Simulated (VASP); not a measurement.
# MoHS2 in VASP: relaxation of the atoms with PBE+D3(BJ)+U

Aim: the relaxation of the atoms of MoHS2 with PBE+D3(BJ)+U.

Program: VASP 6.6.1. These are calculated values, not measurements. Logs are shortened: lines on timing, memory, paths and dates and some standing lists are left out, and cuts for length are marked.

## 1. The cell of the first run

The cell holds a slab with vacuum, 4 atoms: a = 3.135 Å, b = 3.135 Å, c = 18.719 Å, α = 90.00°, β = 90.00°, γ = 120.00°.

## 2. Relaxation of the atoms, PBE+D3(BJ)+U, collinear spin

INCAR reads:

```
PREC = Accurate
ENCUT = 450
EDIFF = 1E-7
ISMEAR = 0
SIGMA = 0.1
LREAL = False
LASPH = True
NELM = 200
ALGO = Normal
ISIF = 2
LWAVE = False
LCHARG = False
ISPIN = 2
MAGMOM = 0 0 0 1
LORBIT = 11
LMAXMIX = 4
LDAU = True
LDAUTYPE = 2
LDAUL = -1 2 -1
LDAUU = 0 4 0
LDAUJ = 0 0 0
LDAUPRINT = 1
LDIPOL = True
IDIPOL = 3
DIPOL = 0.5 0.5 0.339
GGA = PE
IVDW = 12
IBRION = 2
NSW = 36
EDIFFG = -0.025
GGA_COMPAT = False
NELMIN = 4
NELMDL = -8
```

KPOINTS reads:

```
regular mesh
0
Gamma
  9 9 1
```

POSCAR reads:

```
MoHS2
1.0
    3.1346592718      0.0000000000      0.0000000000
   -1.5673296359      2.7146945616      0.0000000000
    0.0000000000      0.0000000000     18.7187882837
S Mo H
2 1 1
Selective dynamics
Direct
    0.0000000000      0.0000000000      0.2136890454  F F F
    0.3333333333      0.6666666667      0.3856439944  F F F
    0.6666666667      0.3333333333      0.2996665199  F F F
    0.3333333333      0.6666666667      0.4582982698  F F T
```

Potentials or basis: VASP PAW PBE potentials, release 64 (S, Mo_sv, H).

On the command line:

```sh
cat potpaw_PBE.64/S/POTCAR potpaw_PBE.64/Mo_sv/POTCAR potpaw_PBE.64/H/POTCAR > POTCAR
mpirun -np 1 vasp_std > vasp.out
```

OUTCAR:

```text
PREC = Accurate
   ENCUT = 450
   EDIFF = 1E-7
   ISMEAR = 0
   LREAL = False
   LASPH = True
   NELM = 200
   ISIF = 2
   ISPIN = 2
   LORBIT = 11
   GGA = PE
   IVDW = 12
   IBRION = 2
   NSW = 36
   EDIFFG = -0.025
   NELMIN = 4
   NELMDL = -8
 IVDW          = 12

 ion  position               nearest neighbor table
   1  0.000  0.000  0.214-   3 2.42   3 2.42   3 2.42
   2  0.333  0.667  0.386-   4 1.36   3 2.42   3 2.42   3 2.42
   3  0.667  0.333  0.300-   2 2.42   1 2.42   2 2.42   1 2.42   1 2.42   2 2.42
   4  0.333  0.667  0.458-   2 1.36

  LATTYP: Found a hexagonal cell.
 ALAT       =     3.1346592718
 C/A-ratio  =     5.9715543734

  Lattice vectors:

 A1 = (   3.1346592718,   0.0000000000,   0.0000000000)
 A2 = (  -1.5673296359,   2.7146945616,   0.0000000000)
 A3 = (   0.0000000000,   0.0000000000,  18.7187882837)

Analysis of symmetry for initial positions (statically):
=====================================================================
 Subroutine PRICEL returns:
 Original cell was already a primitive cell.

 Routine SETGRP: Setting up the symmetry group for a
 hexagonal supercell.

 Subroutine GETGRP returns: Found  6 space group operations
 (whereof  6 operations were pure point group operations)
 out of a pool of 24 trial point group operations.

The static configuration has the point symmetry C_3v.

Analysis of symmetry for dynamics (positions and initial velocities):
=====================================================================
 Subroutine PRICEL returns:
 Original cell was already a primitive cell.

 Routine SETGRP: Setting up the symmetry group for a
 hexagonal supercell.

 Subroutine GETGRP returns: Found  6 space group operations
 (whereof  6 operations were pure point group operations)
 out of a pool of 24 trial point group operations.

The dynamic configuration has the point symmetry C_3v.

Analysis of constrained symmetry for selective dynamics:
=====================================================================
 Subroutine PRICEL returns:
 Original cell was already a primitive cell.

 Routine SETGRP: Setting up the symmetry group for a
 hexagonal supercell.

 Subroutine GETGRP returns: Found  6 space group operations
 (whereof  6 operations were pure point group operations)
 out of a pool of 24 trial point group operations.

The constrained configuration has the point symmetry C_3v.

Analysis of structural, dynamic, and magnetic symmetry:
=====================================================================
 Subroutine PRICEL returns:
 Original cell was already a primitive cell.

 Routine SETGRP: Setting up the symmetry group for a
 hexagonal supercell.

 Subroutine GETGRP returns: Found  6 space group operations
 (whereof  6 operations were pure point group operations)
 out of a pool of 24 trial point group operations.

The overall configuration has the point symmetry C_3v.

 Subroutine INISYM returns: Found  6 space group operations
 (whereof  6 operations are pure point group operations),
 and found     1 'primitive' translations

----------------------------------------------------------------------------------------

                                     Primitive cell

  volume of cell :     159.2902

  direct lattice vectors                    reciprocal lattice vectors
     3.134659272  0.000000000  0.000000000     0.319013938  0.184182783  0.000000000
    -1.567329636  2.714694562  0.000000000     0.000000000  0.368365566  0.000000000
     0.000000000  0.000000000 18.718788284     0.000000000  0.000000000  0.053422261

  length of vectors
     3.134659272  3.134659272 18.718788284     0.368365566  0.368365566  0.053422261
[... 95 lines left out ...]
  Thomas-Fermi vector in A             =   2.029647
   LORBIT       =     11    0 simple, 1 ext, 2 COOP (PROOUT), +10 PAW based schemes
 LDA+U is selected, type is set to LDAUTYPE =  2
   angular momentum for each species LDAUL =    -1    2   -1
   U (eV)           for each species LDAUU =   0.0  4.0  0.0
   J (eV)           for each species LDAUJ =   0.0  0.0  0.0
   GGA     = PE    functional components
   LHFCALC =     F    Hartree Fock is set to
   AEXX    =    0.0000 exact exchange contribution
   IVDW    =    12    specifies the selected vdW correction
   LEPSILON=     F    determine dielectric tensor
   LRPA    =     F    only Hartree local field effects (RPA)
 conjugate gradient relaxation of ions
 spin polarized calculation
 Gauss-broadening in eV      SIGMA  =   0.10
  energy-cutoff  :      450.00
  volume of cell :      159.29
 maximum number of plane-waves:      3521
 NGX is ok and might be reduce to    24
   NGX = 11   NGY = 11   NGZ = 65

 dipolmoment           0.000000      0.000000      0.000011 electrons x Angstroem

--------------------------------------- Ionic step        1  -------------------------------------------

 number of electron      27.0000002 magnetization      -0.0000905

 number of electron      27.0000002 magnetization       0.0000474

 Free energy of the ion-electron system (eV)
  ---------------------------------------------------
  ext. energy  EPLUGINS =         0.00000000
  ---------------------------------------------------
  free energy    TOTEN  =       -18.45182919 eV

  energy without entropy =      -18.44223266  energy(sigma->0) =      -18.44703092

------------------------ aborting loop because EDIFF is reached ----------------------------------------

 Edisp (eV)   -1.05224

 E8    (eV) :    -0.4429
[... 77 lines left out ...]
--------------------------------------- Ionic step        3  -------------------------------------------

 number of electron      27.0000002 magnetization      -0.0000097

atom =   3  type =  2  l = 2

 onsite density matrix

spin component  1

  0.4034 -0.0000 -0.0000 -0.0317 -0.0000
 -0.0000  0.3827 -0.0000 -0.0000 -0.0317
 -0.0000 -0.0000  0.4046 -0.0000  0.0000
 -0.0317 -0.0000 -0.0000  0.3827  0.0000
 -0.0000 -0.0317  0.0000  0.0000  0.4034

spin component  2

  0.4034 -0.0000 -0.0000 -0.0317 -0.0000
 -0.0000  0.3827 -0.0000 -0.0000 -0.0317
 -0.0000 -0.0000  0.4046 -0.0000  0.0000
 -0.0317 -0.0000 -0.0000  0.3827  0.0000
 -0.0000 -0.0317  0.0000  0.0000  0.4034

 occupancies and eigenvectors

  o =  0.3598  v =  0.5873  0.0000  0.0000  0.8094  0.0000  0.0000  0.0000  0.0000  0.0000  0.0000      0.0000  0.0000  0.0000  0.0000  0.0000  0.0000  0.0000  0.0000  0.0000  0.0000
  o =  0.3598  v =  0.0000 -0.8094  0.0000  0.0000 -0.5873  0.0000  0.0000  0.0000  0.0000  0.0000      0.0000  0.0000  0.0000  0.0000  0.0000  0.0000  0.0000  0.0000  0.0000  0.0000
  o =  0.3598  v =  0.0000  0.0000  0.0000  0.0000  0.0000  0.5873  0.0000  0.0000  0.8094  0.0000      0.0000  0.0000  0.0000  0.0000  0.0000  0.0000  0.0000  0.0000  0.0000  0.0000
  o =  0.3598  v =  0.0000  0.0000  0.0000  0.0000  0.0000  0.0000 -0.8094  0.0000  0.0000 -0.5873      0.0000  0.0000  0.0000  0.0000  0.0000  0.0000  0.0000  0.0000  0.0000  0.0000
  o =  0.4046  v =  0.0000 -0.0000 -1.0000  0.0000  0.0000  0.0000  0.0000  0.0000  0.0000  0.0000      0.0000  0.0000  0.0000  0.0000  0.0000  0.0000  0.0000  0.0000  0.0000  0.0000
  o =  0.4046  v =  0.0000  0.0000  0.0000  0.0000  0.0000  0.0000 -0.0000 -1.0000  0.0000  0.0000      0.0000  0.0000  0.0000  0.0000  0.0000  0.0000  0.0000  0.0000  0.0000  0.0000
  o =  0.4264  v = -0.8094  0.0000  0.0000  0.5873  0.0000  0.0000  0.0000  0.0000  0.0000  0.0000      0.0000  0.0000  0.0000  0.0000  0.0000  0.0000  0.0000  0.0000  0.0000  0.0000
  o =  0.4264  v =  0.0000 -0.5873  0.0000 -0.0000  0.8094  0.0000  0.0000  0.0000  0.0000  0.0000      0.0000  0.0000  0.0000  0.0000  0.0000  0.0000  0.0000  0.0000  0.0000  0.0000
  o =  0.4264  v =  0.0000  0.0000  0.0000  0.0000  0.0000 -0.8094  0.0000  0.0000  0.5873  0.0000      0.0000  0.0000  0.0000  0.0000  0.0000  0.0000  0.0000  0.0000  0.0000  0.0000
  o =  0.4264  v =  0.0000  0.0000  0.0000  0.0000  0.0000  0.0000 -0.5873  0.0000 -0.0000  0.8094      0.0000  0.0000  0.0000  0.0000  0.0000  0.0000  0.0000  0.0000  0.0000  0.0000

 number of electron      27.0000002 magnetization       0.0000010

 dipolmoment           0.000000      0.000000     -0.126584 electrons x Angstroem

 Free energy of the ion-electron system (eV)
  ---------------------------------------------------
  ext. energy  EPLUGINS =         0.00000000
  ---------------------------------------------------
  free energy    TOTEN  =       -18.45763938 eV

  energy without entropy =      -18.44751000  energy(sigma->0) =      -18.45257469

 E-fermi :   0.2914     XC(G=0):  -4.4798

 val. band max:        0.2687591875   @ k =   0.3333   0.3333   0.0000
 cond. band min:       0.3657983187   @ k =   0.3333   0.2222   0.0000
 fundamental gap:      0.0970391312
 Fermi energy:         0.2914435662

 spin component 1

 k-point     1 :       0.0000    0.0000    0.0000
  band No.  band energies     occupation
      1     -61.7880      1.00000
      2     -35.9646      1.00000
      3     -35.6869      1.00000
      4     -35.6869      1.00000
      5     -15.9557      1.00000
      6     -13.8344      1.00000
[... 228 lines left out ...]
      4     -35.8694      1.00000
      5     -14.2671      1.00000
      6     -12.1675      1.00000
[... 10 lines left out ...]
     17       3.2759      0.00000
     18       5.1315      0.00000
 Fermi energy:         0.2914435662

 spin component 2

 k-point     1 :       0.0000    0.0000    0.0000
  band No.  band energies     occupation
      1     -61.7880      1.00000
      2     -35.9646      1.00000
      3     -35.6869      1.00000
      4     -35.6869      1.00000
      5     -15.9557      1.00000
      6     -13.8344      1.00000
[... 241 lines left out ...]
     17       3.2759      0.00000
     18       5.1788      0.00000

------------------------ aborting loop because EDIFF is reached ----------------------------------------

 vacuum level on the upper side and lower side of the slab       (xc-potential included)        -1.400         1.213

 Edisp (eV)   -1.05140

 E8    (eV) :    -0.4426

  FORCE on cell =-STRESS in cart. coord.  units (eV):
  Direction    XX          YY          ZZ          XY          YZ          ZX
  --------------------------------------------------------------------------------------
  -------------------------------------------------------------------------------------
  Total       2.53833     2.53833     0.43948     0.00000     0.00000    -0.00000
  in kB      25.53109    25.53109     4.42042     0.00000     0.00000    -0.00000
  external pressure =       18.49 kB  Pullay stress =        0.00 kB
[... 19 lines left out ...]
  FREE ENERGIE OF THE ION-ELECTRON SYSTEM (eV)
  ---------------------------------------------------
  free  energy   TOTEN  =       -19.5090345339 eV

  energy  without entropy=      -19.4989051570  energy(sigma->0) =      -19.50396985

 reached required accuracy - stopping structural energy minimisation

 vacuum level on the upper side and lower side of the slab         2.876         5.567

 total charge

# of ion       s       p       d       tot
------------------------------------------
    1        1.366   2.337   0.000   3.703
    2        1.323   2.460   0.000   3.783
    3        2.281   6.199   3.901  12.381
    4        0.539   0.032   0.000   0.571
--------------------------------------------------
tot          5.508  11.029   3.901  20.438

 magnetization (x)

# of ion       s       p       d       tot
------------------------------------------
    1        0.000   0.000   0.000   0.000
    2       -0.000   0.000   0.000   0.000
    3        0.000   0.000  -0.000  -0.000
    4        0.000   0.000   0.000   0.000
--------------------------------------------------
tot          0.000   0.000  -0.000  -0.000
```

Wall time 8.4 min (1 thread of Intel Xeon 8259CL, shared host); peak memory 0.37 GiB.

Results:

- Free energy: -19.5090 eV
- Energy gained by relaxing: 1.2 meV/atom
- Ionic steps: 3
- Net moment: 0.00 μB per cell
- Valence electrons inside the program's atomic spheres: S 3.70, 3.78; Mo 12.38; H 0.57
- Dispersion energy per atom: -0.263 eV

Step by step:
```
step  energy change (eV)  largest force on free atoms (eV/Å)  pressure (GPa)
   1              0.0000                              0.4419            2.08
   2             -0.0049                              0.0314            1.87
   3             -0.0050                              0.0002            1.85
```

Final structure:
```
CELL_PARAMETERS angstrom
3.13466 0.00000 0.00000
-1.56733 2.71469 0.00000
0.00000 0.00000 18.71879
ATOMIC_POSITIONS crystal
S 0.00000 0.00000 0.21369
S 0.33333 0.66667 0.38564
Mo 0.66667 0.33333 0.29967
H 0.33333 0.66667 0.45953
```

Levels at points of the mesh, in eV from the Fermi level:
Spin up:
| k point | band 11 | band 12 | band 13 | band 14 | band 15 | band 16 | band 17 | band 18 |
| --- | --- | --- | --- | --- | --- | --- | --- | --- |
| (0.00, 0.00, 0.00) | -1.78 | -0.94 | -0.94 | -0.46 | -0.46 | 1.05 | 2.99 | 2.99 |
Spin down:
```
           k point  band 12  band 13  band 14  band 15  band 16  band 17
(0.00, 0.00, 0.00)    -0.94    -0.94    -0.46    -0.46     1.05     2.99
```

Eigenvalues of the final occupation matrices:
```
    site  spin  trace               eigenvalues
site 3 d     1   1.98  0.36 0.36 0.40 0.43 0.43
site 3 d     2   1.98  0.36 0.36 0.40 0.43 0.43
```
